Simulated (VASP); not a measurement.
# Lattice of Zr2Ir across functionals and dispersion corrections, part 2 of 3

Aim: relax Zr2Ir with several functionals and dispersion schemes, and compare the cells. The start is a computed cell from the Materials Project.

VASP 6.6.1, plane waves and PAW; the level of theory is named at each step.

Still holding for the runs below: The k-mesh is coarse for a metal.

So far. Step 2 (Relaxation with LDA): It ends with a largest force of 0.005 eV/Å and a pressure of 0.00 GPa. The conventional cell has a = 6.423 and c = 5.602 Å.

## (3) Relaxation with PBEsol

This step: PBEsol; plane waves and PAW (Zr_sv, Ir) (VASP 6.6.1).

PBEsol restores the gradient expansion of exchange and is tuned for the cells of solids.

File INCAR:

```
SYSTEM = Zr2Ir
PREC = Accurate
ENCUT = 520
EDIFF = 1E-06
NELM = 100
ISMEAR = -1
SIGMA = 0.05
LREAL = .FALSE.
ALGO = Normal
GGA = PS
NBANDS = 40
LASPH = .TRUE.
LORBIT = 11
LWAVE = .FALSE.
LCHARG = .FALSE.
KPAR = 4
IBRION = 2
NSW = 60
ISIF = 3
EDIFFG = -0.01
```

File POSCAR:

```
Zr2Ir
1.0
   -3.2508875500      3.2508875500      2.8968374800
    3.2508875500     -3.2508875500      2.8968374800
    3.2508875500      3.2508875500     -2.8968374800
Zr Ir
4 2
Direct
    0.6739740600      0.1739740600      0.8479481200
    0.3260259400      0.8260259400      0.1520518800
    0.8260259400      0.6739740600      0.5000000000
    0.1739740600      0.3260259400      0.5000000000
    0.7500000000      0.7500000000      0.0000000000
    0.2500000000      0.2500000000      0.0000000000
```

File KPOINTS:

```
Automatic mesh
0
Gamma
6 6 6
0 0 0
```

PAW data sets: Zr_sv and Ir (PBE family, release 64).

Launch:

```bash
> mpirun -np 4 vasp_std
```

Log:

```text
[banner, memory and clock lines left out]
running    4 mpi-ranks, on    1 nodes
 distrk:  each k-point on    1 cores,    4 groups
 distr:  one band on    1 cores,    1 groups

 POSCAR found type information on POSCAR ZrIr
 POSCAR found :  2 types and       6 ions
 [... a notice as in an earlier step ...]

 LDA part: xc-table for (Slater+PW92), standard interpolation
 POSCAR, INCAR and KPOINTS ok, starting setup
 FFT: planning ... GRIDC
 FFT: planning ... GRID_SOFT
 FFT: planning ... GRID
 WAVECAR not read
 entering main loop
       N       E                     dE             d eps       ncg     rms          rms(c)
DAV:   1     0.770013695388E+03    0.77001E+03   -0.33050E+04  2400   0.165E+03
DAV:   2     0.133115060089E+02   -0.75670E+03   -0.73316E+03  2528   0.508E+02
DAV:   3    -0.557862800211E+02   -0.69098E+02   -0.66459E+02  3864   0.128E+02
DAV:   4    -0.627123329338E+02   -0.69261E+01   -0.68213E+01  3696   0.355E+01
DAV:   5    -0.631522317597E+02   -0.43990E+00   -0.43935E+00  3864   0.833E+00    0.277E+01
DAV:   6    -0.605281297152E+02    0.26241E+01   -0.38702E+00  2712   0.117E+01    0.109E+01
DAV:   7    -0.599956741549E+02    0.53246E+00   -0.26679E+00  3728   0.104E+01    0.232E+00
DAV:   8    -0.599885516450E+02    0.71225E-02   -0.27475E-01  3440   0.261E+00    0.166E+00
DAV:   9    -0.599869292371E+02    0.16224E-02   -0.12144E-01  3528   0.234E+00    0.515E-01
DAV:  10    -0.599831433645E+02    0.37859E-02   -0.18456E-02  3376   0.883E-01    0.505E-02
DAV:  11    -0.599832153070E+02   -0.71943E-04   -0.11691E-03  3424   0.143E-01    0.381E-02
DAV:  12    -0.599832136526E+02    0.16544E-05   -0.92954E-05  3568   0.545E-02    0.143E-02
DAV:  13    -0.599832137336E+02   -0.80998E-07   -0.46383E-06  2728   0.156E-02
   1 F= -.59983214E+02 E0= -.59956127E+02  d E =-.599832E+02
 curvature:   0.00 expect dE= 0.000E+00 dE for cont linesearch  0.000E+00
 trial: gam= 0.00000 g(F)=  0.221E-03 g(S)=  0.281E+00 ort = 0.000E+00 (trialstep = 0.100E+01)
 search vector abs. value=  0.281E+00
 bond charge predicted
       N       E                     dE             d eps       ncg     rms          rms(c)
DAV:   1    -0.631551044816E+02   -0.31719E+01   -0.11626E+02  2424   0.837E+01    0.232E+01
DAV:   2    -0.606374128673E+02    0.25177E+01   -0.13527E+01  3088   0.278E+01    0.629E+00
DAV:   3    -0.599424857624E+02    0.69493E+00   -0.42345E+00  3608   0.130E+01    0.371E+00
DAV:   4    -0.597696637051E+02    0.17282E+00   -0.14324E+00  3632   0.694E+00    0.286E+00
DAV:   5    -0.598139342887E+02   -0.44271E-01   -0.11311E-01  3880   0.130E+00    0.155E+00
DAV:   6    -0.598464849856E+02   -0.32551E-01   -0.14307E-01  3584   0.132E+00    0.272E-01
DAV:   7    -0.598468315376E+02   -0.34655E-03   -0.84763E-03  3520   0.426E-01    0.174E-01
DAV:   8    -0.598469505394E+02   -0.11900E-03   -0.60640E-04  3304   0.157E-01    0.473E-02
DAV:   9    -0.598469353807E+02    0.15159E-04   -0.80743E-05  3264   0.542E-02    0.106E-02
DAV:  10    -0.598469342398E+02    0.11409E-05   -0.77947E-06  3056   0.164E-02    0.200E-03
DAV:  11    -0.598469351102E+02   -0.87042E-06   -0.38454E-07  1800   0.503E-03
   2 F= -.59846935E+02 E0= -.59820791E+02  d E =0.136279E+00
[... from here on, the cycles between the ionic steps are left out ...]
   3 F= -.60033355E+02 E0= -.60006731E+02  d E =-.501418E-01
   4 F= -.60033370E+02 E0= -.60006754E+02  d E =-.501564E-01
   5 F= -.60041813E+02 E0= -.60013894E+02  d E =-.844321E-02
   6 F= -.60049678E+02 E0= -.60019153E+02  d E =-.163077E-01
   7 F= -.60054507E+02 E0= -.60023197E+02  d E =-.482949E-02
   8 F= -.60054558E+02 E0= -.60023176E+02  d E =-.487987E-02
   9 F= -.60054312E+02 E0= -.60022985E+02  d E =0.245332E-03
 trial-energy change:    0.000245  1 .order    0.000237   -0.000385    0.000859
 step:   0.3843(harm=  0.3957)  dis= 0.00028  next Energy=   -60.054615 (dE=-0.578E-04)
 bond charge predicted
       N       E                     dE             d eps       ncg     rms          rms(c)
DAV:   1    -0.600571909663E+02   -0.28789E-02   -0.11082E-01  2432   0.257E+00    0.552E-01
DAV:   2    -0.600553414983E+02    0.18495E-02   -0.12324E-02  3144   0.817E-01    0.191E-01
DAV:   3    -0.600547669175E+02    0.57458E-03   -0.37571E-03  3592   0.383E-01    0.111E-01
DAV:   4    -0.600545653351E+02    0.20158E-03   -0.15869E-03  3600   0.228E-01    0.735E-02
DAV:   5    -0.600545971063E+02   -0.31771E-04   -0.97493E-05  3360   0.441E-02    0.379E-02
DAV:   6    -0.600546153204E+02   -0.18214E-04   -0.11922E-04  3568   0.386E-02    0.754E-03
DAV:   7    -0.600546155270E+02   -0.20665E-06   -0.79864E-06  2640   0.134E-02
  10 F= -.60054616E+02 E0= -.60023250E+02  d E =-.578579E-04
 curvature:  -0.25 expect dE=-0.183E-04 dE for cont linesearch -0.604E-06
 trial: gam= 0.33672 g(F)=  0.651E-05 g(S)=  0.659E-04 ort =-0.304E-04 (trialstep = 0.110E+01)
 search vector abs. value=  0.958E-04
 reached required accuracy - stopping structural energy minimisation
```

Elapsed: 6.8 min, on 4 MPI ranks of Intel Xeon Platinum 8488C (Sapphire Rapids), shared host; peak memory 1.3 GiB; 27 min of CPU time.

Parts of OUTCAR (step 3):

```text
 Found     30 irreducible k-points:

   NELECT =      66.0000    total number of electrons

 E-fermi :   9.2605

 k-point     1 :       0.0000    0.0000    0.0000
  band No.  band energies     occupation
    ...
     27       7.3030      2.00000
     28       7.9687      2.00000
     29       8.5557      2.00000
     30       8.5557      2.00000
     31       8.9547      1.99560
     32       9.7063      0.00027
     33       9.7063      0.00027
     34       9.7143      0.00023
     35       9.7143      0.00023
     36       9.7490      0.00011
    ...

 k-point     2 :       0.1667    0.0000   -0.0000
  band No.  band energies     occupation
    ...
     30       8.6598      1.99999
     31       8.7981      1.99981
     32       8.8133      1.99974
     33       9.0264      1.98167
     34       9.1003      1.92191
     35      10.0222      0.00000
     36      10.0951      0.00000
     37      10.2518      0.00000
     38      10.7120      0.00000
     39      11.1150      0.00000
    ...

  Total        0.0596067      0.0596067     -0.0329285      0.0000000     -0.0000000      0.0000000
  in kB        0.8089952      0.8089952     -0.4469126      0.0000000     -0.0000000      0.0000000
  external PRESSURE =       0.3903592 kB  Pullay stress =       0.0000000 kB

  energy-cutoff  :      520.00
  volume of cell :      118.05
      direct lattice vectors                 reciprocal lattice vectors
    -3.229015083  3.229015083  2.830476506     0.000000000  0.154845978  0.176648702
     3.229015083 -3.229015083  2.830476506     0.154845978  0.000000000  0.176648702
     3.229015083  3.229015083 -2.830476506     0.154845978  0.154845978  0.000000000

 POSITION                                       TOTAL-FORCE (eV/Angst)
 -----------------------------------------------------------------------------------
      1.09292      4.32194     -0.00000        -0.004107     -0.004107     -0.000000
      2.13609     -1.09292      2.83048         0.004107      0.004107      0.000000
      1.09292      2.13609      2.83048        -0.004107      0.004107     -0.000000
      2.13609      1.09292     -0.00000         0.004107     -0.004107      0.000000
      0.00000      0.00000      4.24571        -0.000000      0.000000     -0.000000
      0.00000      0.00000      1.41524        -0.000000      0.000000     -0.000000
 -----------------------------------------------------------------------------------
    total drift:                               -0.000000      0.000000     -0.000000

  FREE ENERGIE OF THE ION-ELECTRON SYSTEM (eV)
  ---------------------------------------------------
  free  energy   TOTEN  =       -60.0546155270 eV

  energy  without entropy=      -59.9918847606  energy(sigma->0) =      -60.02325014

 total charge
# of ion       s       p       d       tot
------------------------------------------
    1        2.222   5.981   1.620   9.824
    2        2.222   5.981   1.620   9.824
    3        2.222   5.981   1.620   9.824
    4        2.222   5.981   1.620   9.824
    5        0.813   0.613   7.099   8.526
    6        0.813   0.613   7.099   8.526
--------------------------------------------------
tot         10.516  25.152  20.678  56.345

[... 9 parts as in an earlier step ...]

[... 5 further parts left out ...]
```

CONTCAR:

```
Zr2Ir
   1.00000000000000
    -3.2290150827232869    3.2290150827232869    2.8304765059293322
     3.2290150827232869   -3.2290150827232869    2.8304765059293322
     3.2290150827232869    3.2290150827232869   -2.8304765059293322
  Zr              Ir
     4     2
Direct
     0.6692347842732315    0.1692347842732317    0.8384695685464635
     0.3307652157267683    0.8307652157267685    0.1615304314535367
     0.8307652157267685    0.6692347842732315    0.5000000000000000
     0.1692347842732317    0.3307652157267683    0.5000000000000000
     0.7500000000000000    0.7500000000000000    0.0000000000000000
     0.2500000000000000    0.2500000000000000    0.0000000000000000
```

The PAW data sets were made with PBE, which is usual practice but a small mismatch for other functionals.

The steps of the relaxation:

```
step  energy less that of the first step (eV)  largest force (eV/Å)  pressure (GPa)  volume (Å³)
   1                                   0.0000                0.0338           -4.42       122.46
   2                                   0.1363                0.5742           10.11       112.75
   3                                  -0.0501                0.2019            0.02       119.05
   4                                  -0.0502                0.2054            0.10       118.98
   5                                  -0.0586                0.1732            0.05       118.81
   6                                  -0.0665                0.1109           -0.04       118.43
   7                                  -0.0713                0.0131           -0.12       118.19
   8                                  -0.0713                0.0020           -0.14       118.17
   9                                  -0.0711                0.0144            0.39       117.77
  10                                  -0.0714                0.0058            0.04       118.05
```

```
conventional cell, symmetrised  before  after  change
                         a (Å)   6.502  6.458  -0.7 %
                         b (Å)   6.502  6.458  -0.7 %
                         c (Å)   5.794  5.661  -2.3 %
              volume (Å³/atom)   20.41  19.67  -3.6 %
```

The atoms that moved most (Å, as changes of fractional coordinates times the final cell):

```
atom      dx      dy     dz  length
 Zr3  -0.031   0.031  0.000   0.043
 Zr4   0.031  -0.031  0.000   0.043
 Zr2   0.031   0.031  0.000   0.043
 Zr1  -0.031  -0.031  0.000   0.043
```

The relaxed structure:

```
Zr Ir
1.0
    -3.22902    3.22902    2.83048
     3.22902   -3.22902    2.83048
     3.22902    3.22902   -2.83048
Zr Ir
4 2
Direct
  0.66923 0.16923 0.83847
  0.33077 0.83077 0.16153
  0.83077 0.66923 0.50000
  0.16923 0.33077 0.50000
  0.75000 0.75000 0.00000
  0.25000 0.25000 0.00000
```

Numbers from this step:

```
free energy (TOTEN)             : -60.0546 eV
energy at zero smearing         : -60.0233 eV
Fermi energy                    : 9.261 eV
pressure                        : 0.03904 GPa
SCF cycles over all ionic steps : 86
```

It ends at 19.67 Å³/atom, -3.6 % from the start, with 0.04 GPa left. The conventional cell has a = 6.458 and c = 5.661 Å.

## (4) Relaxation with r2SCAN

This step: r2SCAN; plane waves and PAW (Zr_sv, Ir) (VASP 6.6.1).

r2SCAN adds the kinetic-energy density, costs more than a GGA and is run with LASPH.

INCAR, as its differences from that of step 3:

```diff
@@ -9,5 +9,5 @@
 ALGO = Normal
-GGA = PS
+METAGGA = R2SCAN
+LASPH = .TRUE.
 NBANDS = 40
-LASPH = .TRUE.
 LORBIT = 11
```

POSCAR is that of step 3.

KPOINTS is that of step 3.

Launch:

```bash
> mpirun -np 4 vasp_std
```

Log:

```text
[banner, memory and clock lines left out]
running    4 mpi-ranks, on    1 nodes
[...]
[... a notice as in an earlier step ...]

 LDA part: xc-table for (None), standard interpolation
 POSCAR, INCAR and KPOINTS ok, starting setup
[...]
entering main loop
       N       E                     dE             d eps       ncg     rms          rms(c)
DAV:   1     0.631356574855E+03    0.63136E+03   -0.34064E+04  2400   0.170E+03
DAV:   2    -0.147684255315E+03   -0.77904E+03   -0.75526E+03  2544   0.521E+02
DAV:   3    -0.222277428615E+03   -0.74593E+02   -0.71932E+02  4008   0.131E+02
DAV:   4    -0.231310273550E+03   -0.90328E+01   -0.88922E+01  3712   0.383E+01
[...]
DAV:  13    -0.200314095176E+03    0.33246E-05   -0.47739E-05  3304   0.388E-02    0.153E-02
DAV:  14    -0.200314090903E+03    0.42730E-05   -0.69061E-06  2696   0.193E-02    0.258E-03
DAV:  15    -0.200314091871E+03   -0.96737E-06   -0.69935E-07  1848   0.530E-03
   1 F= -.20031409E+03 E0= -.20028938E+03  d E =-.200314E+03
[... from here on, the cycles between the ionic steps are left out ...]
   2 F= -.20031420E+03 E0= -.20028938E+03  d E =-.109246E-03
   3 F= -.20031420E+03 E0= -.20028939E+03  d E =-.111151E-03
   4 F= -.20031420E+03 E0= -.20028940E+03  d E =-.111023E-03
   5 F= -.20031422E+03 E0= -.20028932E+03  d E =-.163963E-04
 trial-energy change:   -0.000016  1 .order   -0.000024   -0.000047   -0.000001
 step:   0.9918(harm=  0.9918)  dis= 0.00045  next Energy=  -200.314227 (dE=-0.243E-04)
 reached required accuracy - stopping structural energy minimisation
```

Run time: 7.7 min. Hardware: 4 MPI ranks; peak memory 1.4 GiB; 31 min of CPU time.

Parts of OUTCAR (step 4):

```text
  Total       -0.0271663     -0.0271663     -0.0275182      0.0000000     -0.0000000      0.0000000
  in kB       -0.3554931     -0.3554931     -0.3600979      0.0000000     -0.0000000      0.0000000
  external PRESSURE =      -0.3570281 kB  Pullay stress =       0.0000000 kB

 POSITION                                       TOTAL-FORCE (eV/Angst)
 -----------------------------------------------------------------------------------
      1.13102      4.38335      0.00000        -0.004252     -0.004252     -0.000000
      2.12132     -1.13102      2.89374         0.004252      0.004252      0.000000
      1.13102      2.12132      2.89374        -0.004252      0.004252     -0.000000
      2.12132      1.13102      0.00000         0.004252     -0.004252     -0.000000
      0.00000      0.00000      4.34060         0.000000     -0.000000     -0.000000
      0.00000      0.00000      1.44687         0.000000     -0.000000     -0.000000
 -----------------------------------------------------------------------------------
    total drift:                                0.000000      0.000000      0.000000

  FREE ENERGIE OF THE ION-ELECTRON SYSTEM (eV)
  ---------------------------------------------------
  free  energy   TOTEN  =      -200.3142192897 eV

  energy  without entropy=     -200.2644261073  energy(sigma->0) =     -200.28932270

[... 2 parts as in an earlier step ...]

[... 2 further parts left out ...]
[key lines of the parts left out:]
E-fermi :   9.0488
```

The steps of the relaxation:

```
step  energy less that of the first step (eV)  largest force (eV/Å)  pressure (GPa)  volume (Å³)
   1                                   0.0000                0.0070           -0.04       122.46
   2                                  -0.0001                0.0130            0.06       122.36
   3                                  -0.0001                0.0127            0.06       122.36
   4                                  -0.0001                0.0117            0.04       122.38
   5                                  -0.0001                0.0060           -0.04       122.44
```

```
conventional cell, symmetrised  before  after  change
                         a (Å)   6.502  6.505  +0.0 %
                         b (Å)   6.502  6.505  +0.0 %
                         c (Å)   5.794  5.787  -0.1 %
              volume (Å³/atom)   20.41  20.41  -0.0 %
```

The relaxed structure:

```xyz
6
Lattice="-3.2523 3.2523 2.8937 3.2523 -3.2523 2.8937 3.2523 3.2523 -2.8937" Properties=species:S:1:pos:R:3 pbc="T T T"
Zr    1.1310    4.3834    0.0000
Zr    2.1213   -1.1310    2.8937
Zr    1.1310    2.1213    2.8937
Zr    2.1213    1.1310    0.0000
Ir    0.0000    0.0000    4.3406
Ir    0.0000    0.0000    1.4469
```

It ends at 20.41 Å³/atom, under 0.05 % from the start, with -0.04 GPa left. The conventional cell has a = 6.505 and c = 5.787 Å.

(Part 2 of 3 ends here.)

[Lines on the potential files, build, host, timing and source positions are cut from VASP's logs without a mark.]

[Logs are printed without paths, hosts, clocks, repeated set-up lines and the standing remarks that a program may print on its own settings, such as how far it seeks lower states.]

[Hosts, paths, dates, database ids (printed as entryN), source tags and the programs' standing remarks are cut or masked in the printed files.]

[A measured line is paired with the nearest computed mode of its activity, which favours agreement.]

[In band tables of VASP the shares of atoms and orbitals are scaled to a sum of 1 inside the atoms' spheres.]
